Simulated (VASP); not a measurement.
# B18HN18 (a cell with a defect) in VASP: a series of runs

Runs on B18HN18 (a cell with a defect). Level: PBE. Tasks: single point.

Everything below comes from runs of VASP 6.6.1. Logs are shortened: lines on timing, memory, paths and dates and some standing lists are left out, and cuts for length are marked.

## 1. The cell of the first run

The cell holds a defect, 37 atoms: a = 7.465 Å, b = 7.465 Å, c = 6.495 Å, α = 90.00°, β = 90.00°, γ = 120.00°.

## 2. Single point, PBE, collinear spin

Input file INCAR:

```
ALGO = Normal
EDIFF = 1E-6
ENCUT = 520
GGA = PE
GGA_COMPAT = False
ISIF = 2
ISMEAR = -1
ISPIN = 2
LASPH = True
LCHARG = True
LELF = True
LORBIT = 11
LREAL = Auto
LVHAR = True
LWAVE = False
MAGMOM = 0 0 0 0 0 0 0 0 0 0 0 0 0 0 0 0 0 0 0 0 0 0 0 0 0 0 0.02 0.03 0 0.02 0 0 0.03 0 0.02 0.03 0.67
NBANDS = 100
NELM = 200
NUPDOWN = 1.0
PREC = Accurate
SIGMA = 0.01
```

Input file KPOINTS:

```
Automatic mesh
0
Gamma
  1 1 1
  0.25 0.25 0.25
```

Input file POSCAR:

```
B18HN18
1.0
    7.4650312809      0.0000000000      0.0000000000
   -3.7325156404      6.4649067293      0.0000000000
    0.0000000000      0.0000000000      6.4954828800
B N H
18 18 1
Direct
    0.1098650018      0.2227154264      0.2466624414
    0.2214701819      0.1100193561      0.7521350353
    0.1097999177      0.5561805490      0.2481182643
    0.2213962136      0.4432279449      0.7565633811
    0.1101722801      0.8896275416      0.2413743583
    0.2214670428      0.7766286796      0.7514534542
    0.4429596917      0.2224025572      0.2415817382
    0.5550244756      0.1101306708      0.7519788106
    0.4428678055      0.5559108338      0.2372999065
    0.5547553649      0.4431289062      0.7626153420
    0.4430906823      0.8893573513      0.2435727682
    0.5547275738      0.7768049752      0.7613561869
    0.7763415045      0.2227021535      0.2481502662
    0.8883482136      0.1102299917      0.7570944597
    0.7764313675      0.5560521945      0.2373622696
    0.8884462146      0.4432327325      0.7583505367
    0.7766723725      0.8896664562      0.2370443737
    0.8882489270      0.7766677694      0.7624578337
    0.1107859957      0.2207176052      0.7540989850
    0.2205879702      0.1120373421      0.2446632062
    0.1109388993      0.5541668131      0.7533222608
    0.2206004065      0.4454080865      0.2472426517
    0.1105618165      0.8872834941      0.7517646748
    0.2205528903      0.7786040657      0.2463057213
    0.4441643480      0.2208611351      0.7522703276
    0.5538690679      0.1118530379      0.2463720636
    0.4434730349      0.5537249351      0.7654234862
    0.5532109554      0.4442767327      0.2311058530
    0.4442112763      0.8874392471      0.7513093113
    0.5536168200      0.7788891064      0.2345603755
    0.7774723961      0.2207563420      0.7540211322
    0.8872362660      0.1119825861      0.2473490636
    0.7779519363      0.5534785589      0.7696484651
    0.8870196057      0.4454488109      0.2484278940
    0.7777601556      0.8881918343      0.7664211799
    0.8882352791      0.7793853782      0.2307457569
    0.6771696257      0.6597342203      0.4994974321
```

Potentials or basis: VASP PAW PBE potentials, release 64 (B, N, H).

Launch:

```sh
$ cat potpaw_PBE.64/B/POTCAR potpaw_PBE.64/N/POTCAR potpaw_PBE.64/H/POTCAR > POTCAR
$ mpirun -np 1 vasp_std > vasp.out
```

OUTCAR:

```text
EDIFF = 1E-6
   ENCUT = 520
   GGA = PE
   ISIF = 2
   ISMEAR = -1
   ISPIN = 2
   LASPH = True
   LORBIT = 11
   LREAL = Auto
   NELM = 200
   NUPDOWN = 1.0
   PREC = Accurate

 ion  position               nearest neighbor table
   1  0.110  0.223  0.247-  20 1.43  32 1.44  22 1.44
   2  0.221  0.110  0.752-  19 1.43  25 1.44  23 1.44
   3  0.110  0.556  0.248-  22 1.43  24 1.44  34 1.44
   4  0.221  0.443  0.757-  21 1.43  27 1.44  19 1.44
   5  0.110  0.890  0.241-  24 1.43  36 1.44  20 1.44
   6  0.221  0.777  0.751-  23 1.43  21 1.44  29 1.44
[... 28 lines left out ...]
  35  0.778  0.888  0.766-  18 1.44  14 1.44  12 1.44
  36  0.888  0.779  0.231-  17 1.43   5 1.44  15 1.44
  37  0.677  0.660  0.499-

  LATTYP: Found a hexagonal cell.
 ALAT       =     7.4650312809
 C/A-ratio  =     0.8701213211

  Lattice vectors:

 A1 = (   7.4650312809,   0.0000000000,   0.0000000000)
 A2 = (  -3.7325156404,   6.4649067293,   0.0000000000)
 A3 = (   0.0000000000,   0.0000000000,   6.4954828800)

Analysis of symmetry for initial positions (statically):
=====================================================================
 Subroutine PRICEL returns:
 Original cell was already a primitive cell.

 Routine SETGRP: Setting up the symmetry group for a
 hexagonal supercell.

 Subroutine GETGRP returns: Found  1 space group operations
 (whereof  1 operations were pure point group operations)
 out of a pool of 24 trial point group operations.

The static configuration has the point symmetry C_1 .

Analysis of symmetry for dynamics (positions and initial velocities):
=====================================================================
 Subroutine PRICEL returns:
 Original cell was already a primitive cell.

 Routine SETGRP: Setting up the symmetry group for a
 hexagonal supercell.

 Subroutine GETGRP returns: Found  1 space group operations
 (whereof  1 operations were pure point group operations)
 out of a pool of 24 trial point group operations.

The dynamic configuration has the point symmetry C_1 .

Analysis of structural, dynamic, and magnetic symmetry:
=====================================================================
 Subroutine PRICEL returns:
 Original cell was already a primitive cell.

 Routine SETGRP: Setting up the symmetry group for a
 hexagonal supercell.

 Subroutine GETGRP returns: Found  1 space group operations
 (whereof  1 operations were pure point group operations)
 out of a pool of 24 trial point group operations.

The overall configuration has the point symmetry C_1 .

 Subroutine INISYM returns: Found  1 space group operations
 (whereof  1 operations are pure point group operations),
 and found     1 'primitive' translations

----------------------------------------------------------------------------------------

                                     Primitive cell

  volume of cell :     313.4768

  direct lattice vectors                    reciprocal lattice vectors
     7.465031281  0.000000000  0.000000000     0.133957912  0.077340636  0.000000000
    -3.732515640  6.464906729  0.000000000     0.000000000  0.154681273  0.000000000
     0.000000000  0.000000000  6.495482880     0.000000000  0.000000000  0.153953142

  length of vectors
     7.465031281  7.465031281  6.495482880     0.154681273  0.154681273  0.153953142

  position of ions in fractional coordinates (direct lattice)
     0.109865002  0.222715426  0.246662441
     0.221470182  0.110019356  0.752135035
     0.109799918  0.556180549  0.248118264
     0.221396214  0.443227945  0.756563381
     0.110172280  0.889627542  0.241374358
     0.221467043  0.776628680  0.751453454
[... 29 lines left out ...]
     0.888235279  0.779385378  0.230745757
     0.677169626  0.659734220  0.499497432

  ion indices of the primitive-cell ions
   primitive index   ion index
                 1           1
[... 50 lines left out ...]
     0.000000000  0.000000000  0.153953142     0.000000000  0.000000000  1.000000000

  Length of vectors
     0.154681273  0.154681273  0.153953142

  Shift w.r.t. Gamma in fractional coordinates (k-lattice)
     0.250000000  0.250000000  0.250000000

 Subroutine IBZKPT returns following result:
 ===========================================

 Found      6 irreducible k-points:

 Following reciprocal coordinates:
            Coordinates               Weight
  0.250000  0.250000  0.250000      2.000000
 -0.250000  0.500000  0.250000      2.000000
  0.500000  0.250000  0.250000      2.000000
 -0.250000 -0.250000  0.250000      2.000000
  0.250000  0.500000  0.250000      2.000000
  0.500000 -0.250000  0.250000      2.000000
   k-points           NKPTS =      6   k-points in BZ     NKDIM =      6   number of bands    NBANDS=    100
   number of dos      NEDOS =    301   number of ions     NIONS =     37
   total plane-waves  NPLWV = 150528
   dimension x,y,z NGX =    56 NGY =   56 NGZ =   48
   dimension x,y,z NGXF=   112 NGYF=  112 NGZF=   96
   ions per type =              18  18   1
   NGX,Y,Z   is equivalent  to a cutoff of  12.47, 12.47, 12.29 a.u.
   NGXF,Y,Z  is equivalent  to a cutoff of  24.94, 24.94, 24.57 a.u.
 SYSTEM =  unknown system
   PREC   = accura    normal or accurate (medium, high low for compatibility)
   ISTART =      0    job   : 0-new  1-cont  2-samecut
   ICHARG =      2    charge: 1-file 2-atom 10-const
   ISPIN  =      2    spin polarized calculation?
   LNONCOLLINEAR =      F non collinear calculations
   LSORBIT =      F    spin-orbit coupling
   LASPH  =      T    aspherical Exc in radial PAW
   ENCUT  =  520.0 eV  38.22 Ry    6.18 a.u.  13.88 13.88 12.08*2*pi/ulx,y,z
   NELM   =    200;   NELMIN=  2; NELMDL= -5     # of ELM steps
   EDIFF  = 0.1E-05   stopping-criterion for ELM
   LREAL  =      T    real-space projection
   EDIFFG = 0.1E-04   stopping-criterion for IOM
   NSW    =      0    number of steps for IOM
   IBRION =     -1    ionic relax: 0-MD 1-quasi-New 2-CG
   NFREE  =      0    steps in history (QN), initial steepest desc. (CG)
   ISIF   =      2    stress and relaxation
   ISYM   =      2    0-nonsym 1-usesym 2-fastsym
   POTIM  = 0.5000    time-step for ionic-motion
   TEBEG  =    0.0;   TEEND  =   0.0 temperature during run
   PSTRESS=    0.0 pullay stress
   NELECT =     145.0000    total number of electrons
   NUPDOWN=       1.0000    fix difference up-down
   EMIN   =  10.00;   EMAX   =-10.00  energy-range for DOS
   EFERMI =   0.00;   METHOD = LEGACY
   ISMEAR =    -1;   SIGMA  =   0.01  broadening in eV -4-tet -1-fermi 0-gaus
   EFERMI_NEDOS =   21; number of points for ismear=-14 and -15
   IALGO  =     38    algorithm
   IMIX   =      4    mixing-type and parameters
     AMIX     =   0.40;   BMIX     =  1.00
     AMIX_MAG =   1.60;   BMIX_MAG =  1.00
  volume/ion in A,a.u.               =       8.47        57.17
  Fermi-wavevector in a.u.,A,eV,Ry     =   1.266084  2.392551 21.809700  1.602968
  Thomas-Fermi vector in A             =   2.399303
   LORBIT       =     11    0 simple, 1 ext, 2 COOP (PROOUT), +10 PAW based schemes
   GGA     = PE    functional components
   LHFCALC =     F    Hartree Fock is set to
   AEXX    =    0.0000 exact exchange contribution
   IVDW    =     0    specifies the selected vdW correction
   LEPSILON=     F    determine dielectric tensor
   LRPA    =     F    only Hartree local field effects (RPA)
 spin polarized calculation
  energy-cutoff  :      520.00
  volume of cell :      313.48
 maximum number of plane-waves:      8452
   NGX = 27   NGY = 27   NGZ = 25

 number of electron     144.9999996 magnetization       0.9999970

 Free energy of the ion-electron system (eV)
  ---------------------------------------------------
  ext. energy  EPLUGINS =         0.00000000
  ---------------------------------------------------
  free energy    TOTEN  =      -316.88094696 eV

  energy without entropy =     -316.88094696  energy(sigma->0) =     -316.88094696

 E-fermi :   2.6449     XC(G=0): -10.3260

 val. band max:        3.5739020725   @ k =  -0.2500  -0.2500   0.2500
 cond. band min:       5.9204256084   @ k =  -0.2500   0.5000   0.2500
 fundamental gap:      2.3465235358
 Fermi energy:         3.8201756839

 spin component 1

 k-point     1 :       0.2500    0.2500    0.2500
  band No.  band energies     occupation
      1     -14.9295      1.00000
      2     -14.6758      1.00000
      3     -14.4193      1.00000
      4     -14.3804      1.00000
      5     -14.1733      1.00000
      6     -14.1559      1.00000
[... 511 lines left out ...]
     83       9.2676      0.00000
     84       9.5662      0.00000
 Fermi energy:         2.6448575172

 spin component 2

 k-point     1 :       0.2500    0.2500    0.2500
  band No.  band energies     occupation
      1     -14.9112      1.00000
      2     -14.6612      1.00000
      3     -14.3938      1.00000
      4     -14.3726      1.00000
      5     -14.1518      1.00000
      6     -14.1485      1.00000
[... 511 lines left out ...]
     83       9.2889      0.00000
     84       9.6179      0.00000
 [bands above 84 left out]

------------------------ aborting loop because EDIFF is reached ----------------------------------------

  FORCE on cell =-STRESS in cart. coord.  units (eV):
  Direction    XX          YY          ZZ          XY          YZ          ZX
  --------------------------------------------------------------------------------------
  -------------------------------------------------------------------------------------
  Total       23.3017475     22.1123097     10.4632120     -1.0639605     -0.0325974      0.0170305
  in kB      119.0950570    113.0158491     53.4773981     -5.4378940     -0.1666052      0.0870426
  external PRESSURE =      95.1961014 kB  Pullay stress =       0.0000000 kB

 VOLUME and BASIS-vectors are now :
 -----------------------------------------------------------------------------
  energy-cutoff  :      520.00
  volume of cell :      313.48
      direct lattice vectors                 reciprocal lattice vectors
     7.465031281  0.000000000  0.000000000     0.133957912  0.077340636  0.000000000
    -3.732515640  6.464906729  0.000000000     0.000000000  0.154681273  0.000000000
     0.000000000  0.000000000  6.495482880     0.000000000  0.000000000  0.153953142

 POSITION                                       TOTAL-FORCE (eV/Angst)
 -----------------------------------------------------------------------------------
     -0.01114      1.43983      1.60219        -0.177812      0.111256      0.013378
      1.24263      0.71126      4.88548         0.176449     -0.110425     -0.012852
     -1.25629      3.59566      1.61165        -0.194212      0.091486     -0.011086
     -0.00163      2.86543      4.91424         0.172549     -0.096785      0.004738
     -2.49811      5.75136      1.56784        -0.181513      0.095131     -0.002550
     -1.24552      5.02083      4.88105         0.196952     -0.102563      0.008538
[... 29 lines left out ...]
      3.72164      5.03865      1.49881         0.214156     -0.122160     -0.013456
      2.59262      4.26512      3.24448         0.004201     -0.002118      0.001559
 -----------------------------------------------------------------------------------
    total drift:                               -0.000790      0.003187     -0.000637

  FREE ENERGIE OF THE ION-ELECTRON SYSTEM (eV)
  ---------------------------------------------------
  free  energy   TOTEN  =      -316.8809469578 eV

  energy  without entropy=     -316.8809469578  energy(sigma->0) =     -316.88094696

 total charge

# of ion       s       p       d       tot
------------------------------------------
    1        0.757   1.448   0.000   2.205
    2        0.757   1.447   0.000   2.204
    3        0.757   1.448   0.000   2.205
    4        0.758   1.453   0.000   2.211
    5        0.758   1.454   0.000   2.212
    6        0.757   1.448   0.000   2.205
[... 29 lines left out ...]
   36        1.234   2.804   0.000   4.037
   37        0.428   0.007   0.000   0.435
--------------------------------------------------
tot         36.222  76.610   0.000 112.832

 magnetization (x)

# of ion       s       p       d       tot
------------------------------------------
    1        0.000   0.001   0.000   0.001
    2        0.000   0.001   0.000   0.001
    3        0.000   0.001   0.000   0.001
    4        0.000   0.005   0.000   0.006
    5        0.000   0.007   0.000   0.007
    6        0.000   0.001   0.000   0.001
[... 29 lines left out ...]
   36        0.004   0.029   0.000   0.033
   37        0.345   0.001   0.000   0.346
--------------------------------------------------
tot          0.366   0.176   0.000   0.542
```

Run time: 6.9 min. Hardware: 1 thread of Intel Xeon 6975P-C (Granite Rapids), shared host; peak memory 0.63 GiB.

What came out:

```
Free energy                                           : -316.8809 eV
Pressure                                              : 9.5 GPa
Largest force                                         : 0.247 eV/Å
Net moment                                            : 1.00 μB per cell
Site moments                                          : B +0.00, +0.01, -0.00 (each value once); N +0.00, -0.00, +0.02, +0.03 (each value once); H +0.35 μB
Valence electrons inside the program's atomic spheres : B 2.21, 2.20, 2.19 (each value once); N 4.04; H 0.43
```

Forces in eV/Å, atoms in the order of the input:
```
B   -0.178  0.111  0.013
B    0.176 -0.110 -0.013
B   -0.194  0.091 -0.011
B    0.173 -0.097  0.005
B   -0.182  0.095 -0.003
B    0.197 -0.103  0.009
B   -0.161  0.095 -0.005
B    0.174 -0.113  0.007
B   -0.171  0.099 -0.002
B    0.195 -0.100 -0.004
B   -0.195  0.112 -0.001
B    0.191 -0.112  0.007
B   -0.175  0.108 -0.007
B    0.161 -0.107  0.010
B   -0.186  0.115 -0.006
B    0.191 -0.114 -0.011
B   -0.203  0.115  0.013
B    0.178 -0.098 -0.002
N   -0.165  0.110 -0.014
N    0.165 -0.105  0.004
N   -0.187  0.096  0.011
N    0.181 -0.113  0.001
N   -0.183  0.113  0.001
N    0.188 -0.095 -0.003
N   -0.178  0.102 -0.003
N    0.177 -0.092 -0.002
N   -0.203  0.132  0.001
N    0.173 -0.093  0.002
N   -0.197  0.100  0.002
N    0.195 -0.107  0.011
N   -0.172  0.102  0.000
N    0.167 -0.116 -0.008
N   -0.177  0.105  0.009
N    0.191 -0.102  0.010
N   -0.187  0.100 -0.007
N    0.214 -0.122 -0.013
H    0.004 -0.002  0.002
```

Caveat: the k points lie up to 0.97 Å⁻¹ apart; the total moment is fixed, so each spin has its own Fermi level.

## 3. Single point, PBE, collinear spin

Input file INCAR:

```
SYSTEM = B18HN18
ALGO = Normal
EDIFF = 1E-6
ENCUT = 520
GGA = PE
GGA_COMPAT = .False.
ISIF = 2
ISMEAR = -1
ISPIN = 2
LASPH = .True.
LCHARG = .False.
LORBIT = 11
LREAL = Auto
LWAVE = .False.
MAGMOM = 0 0 0 0 0 0 0 0 0 0 0 0 0 0 0 0 0 0 0.02 0.02 0 0.02 0 0 0.02 0 0.03 0.03 0 0 0 0 0 0 0 0 0.68
NBANDS = 100
NELM = 200
NUPDOWN = 1.0
PREC = Accurate
SIGMA = 0.01
```

KPOINTS is that of step 2.

Input file POSCAR:

```
B18HN18
1.0
    7.4650312800      0.0000000000      0.0000000000
   -3.7325156400      6.4649067300      0.0000000000
    0.0000000000      0.0000000000      6.4954828800
B N H
18 18 1
Direct
    0.1105905560      0.2216629388      0.2379257896
    0.2210766113      0.1102230858      0.7620713716
    0.1106994799      0.5552229274      0.2425496435
    0.2211556127      0.4439726126      0.7623193763
    0.1107494060      0.8882846349      0.2430125920
    0.2212461439      0.7771920834      0.7522433393
    0.4442757883      0.2217110979      0.2374977975
    0.5547014311      0.1104111779      0.7573489200
    0.4442226641      0.5551894834      0.2371020712
    0.5545370571      0.4438511719      0.7623727434
    0.4440753872      0.8883578348      0.2483150272
    0.5547358921      0.7776018465      0.7585591634
    0.7775153645      0.2218510799      0.2476943191
    0.8877618837      0.1104063949      0.7566713747
    0.7779017508      0.5553635786      0.2410869284
    0.8877989998      0.4437564565      0.7514125191
    0.7775105495      0.8883938007      0.2471486818
    0.8877580771      0.7771294126      0.7525749869
    0.1099115833      0.2208376572      0.7651564277
    0.2212086294      0.1103988398      0.2343613703
    0.1105222968      0.5545115883      0.7518999760
    0.2210221204      0.4446887381      0.2326532900
    0.1103972898      0.8878936574      0.7523466161
    0.2216192404      0.7777117009      0.2465626987
    0.4440950527      0.2206565789      0.7673975418
    0.5547999994      0.1110721905      0.2480225673
    0.4442672021      0.5557074028      0.7693786488
    0.5559802403      0.4449405787      0.2302896218
    0.4437409661      0.8879696946      0.7540511808
    0.5548564474      0.7775235091      0.2478979762
    0.7772249428      0.2212849990      0.7531794754
    0.8882711604      0.1110707469      0.2476155935
    0.7768610349      0.5544113238      0.7516364592
    0.8882065041      0.4443197758      0.2457683575
    0.7771498347      0.8879299027      0.7547757293
    0.8883562747      0.7778399129      0.2449311089
    0.3478230988      0.3464826556      0.4999506515
```

Potentials or basis: VASP PAW PBE potentials, release 64 (B, N, H).

Launch:

```sh
$ cat potpaw_PBE.64/B/POTCAR potpaw_PBE.64/N/POTCAR potpaw_PBE.64/H/POTCAR > POTCAR
$ mpirun -np 1 vasp_std > vasp.out
```

Wall time 6.1 min (1 thread of Intel Xeon 6975P-C (Granite Rapids), shared host); peak memory 0.63 GiB.

It converged, with:

| Item | Value |
| --- | --- |
| Free energy | -316.8809 eV |
| Pressure | 9.5 GPa |
| Largest force | 0.244 eV/Å |
| Net moment | 1.00 μB per cell |
| Site moments | B -0.00, +0.01, +0.00 (each value once); N +0.02, -0.00, +0.03, +0.00 (each value once); H +0.35 μB |
| Valence electrons inside the program's atomic spheres | B 2.20, 2.21, 2.19 (each value once); N 4.04; H 0.43 |

Forces on the atoms (eV/Å):
```
B   -0.186  0.105 -0.006
B    0.190 -0.118 -0.004
B   -0.192  0.101  0.008
B    0.176 -0.115  0.008
B   -0.163  0.114 -0.004
B    0.186 -0.103  0.004
B   -0.183  0.114 -0.012
B    0.183 -0.111 -0.008
B   -0.195  0.108  0.010
B    0.175 -0.104  0.000
B   -0.178  0.107 -0.005
B    0.164 -0.111  0.011
B   -0.190  0.104 -0.006
B    0.182 -0.096  0.001
B   -0.182  0.094 -0.006
B    0.188 -0.108  0.007
B   -0.173  0.108  0.018
B    0.171 -0.108 -0.019
N   -0.204  0.131  0.003
N    0.182 -0.099  0.004
N   -0.187  0.101 -0.006
N    0.197 -0.109  0.003
N   -0.174  0.111  0.005
N    0.170 -0.098 -0.005
N   -0.182  0.115  0.002
N    0.187 -0.101  0.006
N   -0.178  0.103  0.001
N    0.209 -0.125 -0.008
N   -0.172  0.098  0.006
N    0.168 -0.113 -0.005
N   -0.183  0.103  0.006
N    0.188 -0.109 -0.004
N   -0.184  0.110  0.003
N    0.186 -0.095 -0.006
N   -0.161  0.110 -0.013
N    0.164 -0.114  0.011
H    0.001  0.001 -0.001
```

Stress tensor (GPa, compression positive):
```
11.94 -0.56 -0.02
-0.56 11.28  0.01
-0.02  0.01  5.35
```

Caveat: the k points lie up to 0.97 Å⁻¹ apart; the total moment is fixed, so each spin has its own Fermi level.

(Continued in part 2 of 2.)
